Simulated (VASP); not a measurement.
The system is RuRh.

```
CELL_PARAMETERS angstrom
2.70942 0.00000 0.00000
-1.35471 2.34642 0.00000
0.00000 0.00000 4.29837
ATOMIC_POSITIONS crystal
Ru 0.00000 0.00000 0.50000
Rh 0.66667 0.33333 0.00000
```

The cell comes from a database or a generator and needn't be the stable form of this composition.

```yaml
Program: VASP 6.6.1
Task: relaxation of cell and atoms
Functional: PBEsol
Potentials_or_basis: VASP PAW PBE potentials, release 64 (Ru_pv, Rh_pv)
Cutoff: 600 eV
k_mesh: 18 × 18 × 10
Occupations: gaussian, width 0.1 eV
Spin: no spin polarisation
```

At the start: pressure -5.8 GPa; volume 13.66 Å³/atom.

**Question.** Where does the relaxation end?

**Answer.** Over 6 steps the energy falls by 5.0 meV/atom and the volume is 13.40 Å³/atom (-1.9 %); space group P-6m2 (No. 187, to 0.05 Å).

The path:
| step | energy change (eV) | largest force (eV/Å) | pressure (GPa) | volume (Å³) |
| --- | --- | --- | --- | --- |
| 1 | 0.0000 | 0.0000 | -5.81 | 27.33 |
| 2 | 0.0713 | 0.0000 | 19.88 | 25.41 |
| 3 | -0.0099 | 0.0000 | 0.00 | 26.81 |
| 4 | -0.0099 | 0.0000 | 0.08 | 26.80 |
| 5 | -0.0100 | 0.0000 | 0.01 | 26.81 |
| 6 | -0.0100 | 0.0000 | 0.03 | 26.80 |

Final structure:
```yaml
crystal:
  lattice:
    - [2.68850, 0.00000, 0.00000]
    - [-1.34425, 2.32831, 0.00000]
    - [0.00000, 0.00000, 4.28212]
  atoms:
    - { symbol: Ru, position: [0.00000, 0.00000, 0.50000] }
    - { symbol: Rh, position: [0.66667, 0.33333, 0.00000] }
```

Caveat: the PAW data sets were made with another functional, which shifts forces and pressure a little.

Cost: the PBEsol cell relaxation behind this (2 atoms in its input) needed 4.4 min of wall time on one MPI rank of Intel Xeon Platinum 8488C (Sapphire Rapids). Launch command: `mpirun -np 1 vasp_std > vasp.out`. The host was shared with other jobs, which can slow a run.
